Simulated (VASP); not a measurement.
Here is a VASP 6.6.1 calculation.

The input INCAR:

```
PREC = Accurate
ENCUT = 520
EDIFF = 1E-7
ISMEAR = -1
SIGMA = 0.2
LREAL = False
LASPH = True
NELM = 150
ALGO = Fast
ISIF = 2
LWAVE = False
LCHARG = False
LNONCOLLINEAR = True
MAGMOM = 0 0 0 0 0 0 0 0 0
LORBIT = 11
LSORBIT = True
GGA_COMPAT = False
LORBMOM = True
LMAXMIX = 4
GGA = PE
NBANDS = 38
```

Contents of KPOINTS:

```
Automatic mesh
0
Gamma
  4 4 4
```

File POSCAR:

```
CaSiAu
1.0
    4.3275940000      0.0000000000      0.0000000000
   -2.1637970000      3.7478060000      0.0000000000
    0.0000000000      0.0000000000      3.9424950000
Ca Si Au
1 1 1
Direct
    0.3333333333      0.6666666667      0.0000000000
    0.0000000000      0.0000000000      0.5000000000
    0.6666666667      0.3333333333      0.5000000000
```

Potentials or basis: VASP PAW PBE potentials, release 64 (Ca_sv, Si, Au).

Command:

```bash
$ cat potpaw_PBE.64/Ca_sv/POTCAR potpaw_PBE.64/Si/POTCAR potpaw_PBE.64/Au/POTCAR > POTCAR
$ mpirun -np 1 vasp_ncl > vasp.out
```

Estimate the pressure.

0.6 GPa.

What does it give for the net moment?

0.00 μB per cell.

Moments on the atoms (μB; x, y, z):
```
Ca  0.00 0.00 0.00
Si  0.00 0.00 0.00
Au  0.00 0.00 0.00
```

Caveat: the k mesh is coarse (spacing up to 0.42 Å⁻¹), so the values aren't converged.

The PBE single point with spin-orbit coupling behind this (3 atoms in its input) needed 1.9 min of wall time on one MPI rank of Intel Xeon Platinum 8375C (Ice Lake). The host was shared with other jobs, which can slow a run.
